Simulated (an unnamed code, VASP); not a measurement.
# AgO: VASP beside the unnamed code, part 2 of 2

Wanted: the spread between two codes on one cell, functional and k mesh. The cell is taken from a series of runs on this material, whose earlier steps may have relaxed, scaled, displaced or heated it; both programs get it as it stands.

VASP 6.6.1 and the unnamed code.

So far: Set-up; VASP: relaxation of cell and atoms, PBE, pair 1; the unnamed code: relaxation of cell and atoms, PBE, pair 1; Side by side.

## (5) VASP: relaxation of cell and atoms, PBE, pair 2

Level of this step: PBE; plane waves and PAW (Ag, O) (VASP).

The relaxed volume is the usual yardstick between codes: in a stiff, nearly cubic crystal its relative difference is about their pressure difference at one cell divided by the bulk modulus.

Contents of INCAR:

```
SYSTEM = AgO
PREC = Accurate
ENCUT = 600
EDIFF = 1E-07
NELM = 120
ISMEAR = 1
SIGMA = 0.15
LREAL = .FALSE.
ALGO = Normal
GGA = PE
NBANDS = 14
LASPH = .TRUE.
LORBIT = 11
LWAVE = .FALSE.
LCHARG = .FALSE.
ISIF = 3
IBRION = 2
NSW = 80
EDIFFG = -0.005
GGA_COMPAT = .FALSE.
NELMIN = 4
KPAR = 2
```

Contents of POSCAR:

```
AgO
1.0
    0.0000000000      2.5236430000      2.5236430000
    2.5236430000      0.0000000000      2.5236430000
    2.5236430000      2.5236430000      0.0000000000
Ag O
1 1
Direct
    0.0000000000      0.0000000000      0.0000000000
    0.2500000991      0.2500000991      0.2500000991
```

Contents of KPOINTS:

```
Automatic mesh
0
Gamma
16 16 16
0 0 0
```

PAW data sets: Ag and O (PBE family, release 64).

Command:

```bash
> mpirun -np 2 vasp_std
```

Numbers of over 12 decimals in the logs are rounded to 6 here.

The program printed:

```text
[... set-up lines as in an earlier step ...]
 entering main loop
       N       E                     dE             d eps       ncg     rms          rms(c)
DAV:   1     0.102109859596E+03    0.10211E+03   -0.92238E+03  4068   0.124E+03
DAV:   2    -0.570396317721E+01   -0.10781E+03   -0.99234E+02  4672   0.274E+02
DAV:   3    -0.937588999364E+01   -0.36719E+01   -0.36426E+01  4534   0.532E+01
DAV:   4    -0.939279760390E+01   -0.16908E-01   -0.16907E-01  4318   0.394E+00
[...]
DAV:  13    -0.729230346417E+01    0.37316E-07   -0.73699E-06  4222   0.309E-02    0.288E-03
DAV:  14    -0.729230363228E+01   -0.16811E-06   -0.41526E-07  4294   0.615E-03    0.144E-03
DAV:  15    -0.729230359854E+01    0.33735E-07   -0.53712E-08  3140   0.244E-03
   1 F= -.72923036E+01 E0= -.72919363E+01  d E =-.729230E+01
[...]
N       E                     dE             d eps       ncg     rms          rms(c)
DAV:   1    -0.729480875558E+01   -0.25051E-02   -0.38486E-02  4060   0.223E+00    0.331E-01
[...]
DAV:   6    -0.729237217941E+01   -0.43844E-07   -0.10285E-06  4072   0.931E-03    0.127E-03
DAV:   7    -0.729237228954E+01   -0.11012E-06   -0.33247E-08  2894   0.228E-03    0.481E-04
DAV:   8    -0.729237231136E+01   -0.21821E-07   -0.11777E-08  2030   0.149E-03
   2 F= -.72923723E+01 E0= -.72920085E+01  d E =-.687128E-04
 trial-energy change:   -0.000069  1 .order   -0.000065   -0.000183    0.000052
 step:   0.7928(harm=  0.7788)  dis= 0.00000  next Energy=    -7.292378 (dE=-0.741E-04)
[...]
N       E                     dE             d eps       ncg     rms          rms(c)
DAV:   1    -0.729248267292E+01   -0.11038E-03   -0.16537E-03  4060   0.462E-01    0.687E-02
DAV:   2    -0.729238359568E+01    0.99077E-04   -0.23667E-04  4060   0.180E-01    0.279E-02
DAV:   3    -0.729237930001E+01    0.42957E-05   -0.95607E-06  4102   0.310E-02    0.192E-02
DAV:   4    -0.729237806273E+01    0.12373E-05   -0.10629E-06  4132   0.129E-02    0.604E-03
DAV:   5    -0.729237763405E+01    0.42868E-06   -0.34447E-07  4086   0.811E-03    0.700E-04
DAV:   6    -0.729237762431E+01    0.97450E-08   -0.45696E-08  2030   0.200E-03
   3 F= -.72923776E+01 E0= -.72920131E+01  d E =-.740258E-04
[...]
reached required accuracy - stopping structural energy minimisation
```

OUTCAR, selected parts (step 5):

```text
  Total        0.0009654      0.0009654      0.0009654      0.0000000      0.0000000     -0.0000000
  in kB        0.0482561      0.0482561      0.0482561      0.0000000      0.0000000     -0.0000000
  external PRESSURE =       0.0482561 kB  Pullay stress =       0.0000000 kB

 POSITION                                       TOTAL-FORCE (eV/Angst)
 -----------------------------------------------------------------------------------
      0.00000      0.00000      0.00000        -0.000000     -0.000000     -0.000000
      1.26061      1.26061      1.26061         0.000000      0.000000      0.000000
 -----------------------------------------------------------------------------------
    total drift:                               -0.000595     -0.000595     -0.000595

  FREE ENERGIE OF THE ION-ELECTRON SYSTEM (eV)
  ---------------------------------------------------
  free  energy   TOTEN  =        -7.2923776243 eV

  energy  without entropy=       -7.2912841572  energy(sigma->0) =       -7.29201314

[... 1 part as in an earlier step ...]

[... 3 further parts left out ...]
[key lines of the parts left out:]
E-fermi :   3.2587
```

## (6) the unnamed code: relaxation of cell and atoms, PBE, pair 2

The same cell, functional, mesh and smearing now go to the unnamed code, which takes its cutoff from its data sets.

The cell is taken from a series of runs on this material, whose earlier steps may have relaxed, scaled, displaced or heated it; both programs get it as it stands.

Contents of input.yaml:

```yaml
crystal:
  lattice:
    - [0.0, 2.5236432167, 2.5236432167]
    - [2.5236432167, 0.0, 2.5236432167]
    - [2.5236432167, 2.5236432167, 0.0]
  atoms:
    - { symbol: Ag, position: [0.0, 0.0, 0.0] }
    - { symbol: O, position: [0.25, 0.25, 0.25] }
kpoints:
  mp_grid: { grid: [16, 16, 16] }
hamiltonian:
  xc: pbe
  pseudopotentials: { kind: nc }
scf:
  occupations: { method: methfessel_paxton, width: 0.15 }
output:
  forces: true
  stress: true
  eigenvalues: true
relax:
  adjacent_minimum: "off"
  f_tol: 0.001
  max_steps: 60
  cell: { stress_tol: 0.01 }
```

Command:

```bash
> dft run input.yaml --threads 4 --pin off --max-ram 7168MiB --backend cpu --events-out ev --progress --plain --runs-dir out
```

The program printed:

```text
[...]
Crystal: 2 atoms, lattice volume = 32.145 Å³
Basis set: ecut = 1240 eV, 3143 PW (Γ), exchange–correlation on 90×90×90 points (8 copies of the dense FFT grid, shifted against one another)
Bands: 17, of which v1, the nominal top of the filled ones, is band 13 counted from 1 (12 counted from 0)
Symmetry: 24 space group operations
[...]
k-point 144: bands = [... 9 lower, 6.5719, 6.5816, 6.6824, 8.1709, 16.2639, 17.0316, 18.7086, 19.0902]
--- Relaxed structure (2 steps of the walk, 2 accepted, 1 SCFs on fresh bases) ---
[...]
cell:  # Å, volume = 32.1388 Å³
    - [0, 2.523479, 2.523479]
    - [2.523479, 0, 2.523479]
    - [2.523479, 2.523479, 0]
  atoms:
    - { symbol: Ag, position: [0, 0, 0] }
    - { symbol: O, position: [0.25, 0.25, 0.25] }
[key lines of the parts left out:]
SCF converged after 7 iterations
Free energy (F): -4676.332795 eV
Fermi energy:    8.756268 eV
P = ⅓ Tr σ = -0.0061 GPa (-0.061 kbar)
```

Run time: 21 s. Hardware: 4 threads of Arm Neoverse V2, shared host.

## (7) Side by side

What differs besides the data sets and the points named for the pairs above, as far as they apply: the data sets hold 25 valence electrons in the unnamed code (on its NC files) and 17 in VASP. Total energies have different zeros and are not compared.

Compared:

| quantity | unnamed code | VASP | difference |
| --- | --- | --- | --- |
| volume (Å³) | 32.14 | 32.05 | +0.27 % |
| edge a after relaxation, in the typed setting (Å) | 3.569 | 3.566 | +0.09 % |

## (8) Results

```yaml
difference_in_volume_relaxation_of_cell_and_atoms_pbe_pair_1: 0.25 %
difference_in_volume_relaxation_of_cell_and_atoms_pbe_pair_2: 0.27 %
```

In words: The difference in volume is 0.27 % (relaxation of cell and atoms, PBE, pair 2), within the 1.2 % picked in this series as the mark of a large difference, as far as the stopping tolerances let one tell. The data sets hold unlike numbers of valence electrons (25 in the unnamed code and 17 in VASP), so part of the differences may come from the potentials. 1 further pair of this series is not shown here. How closely two codes agree says nothing of how well the functional describes the real material.

[Lines on the potential files, build, host, timing and source positions are cut from VASP's logs without a mark.]

[Logs are printed without paths, hosts, clocks, repeated set-up lines and the standing remarks that a program may print on its own settings, such as how far it seeks lower states.]

[Hosts, paths, dates, database ids (printed as entryN), source tags and the programs' standing remarks are cut or masked in the printed files.]

[VASP runs that did not converge can be left out without a line of their own.]
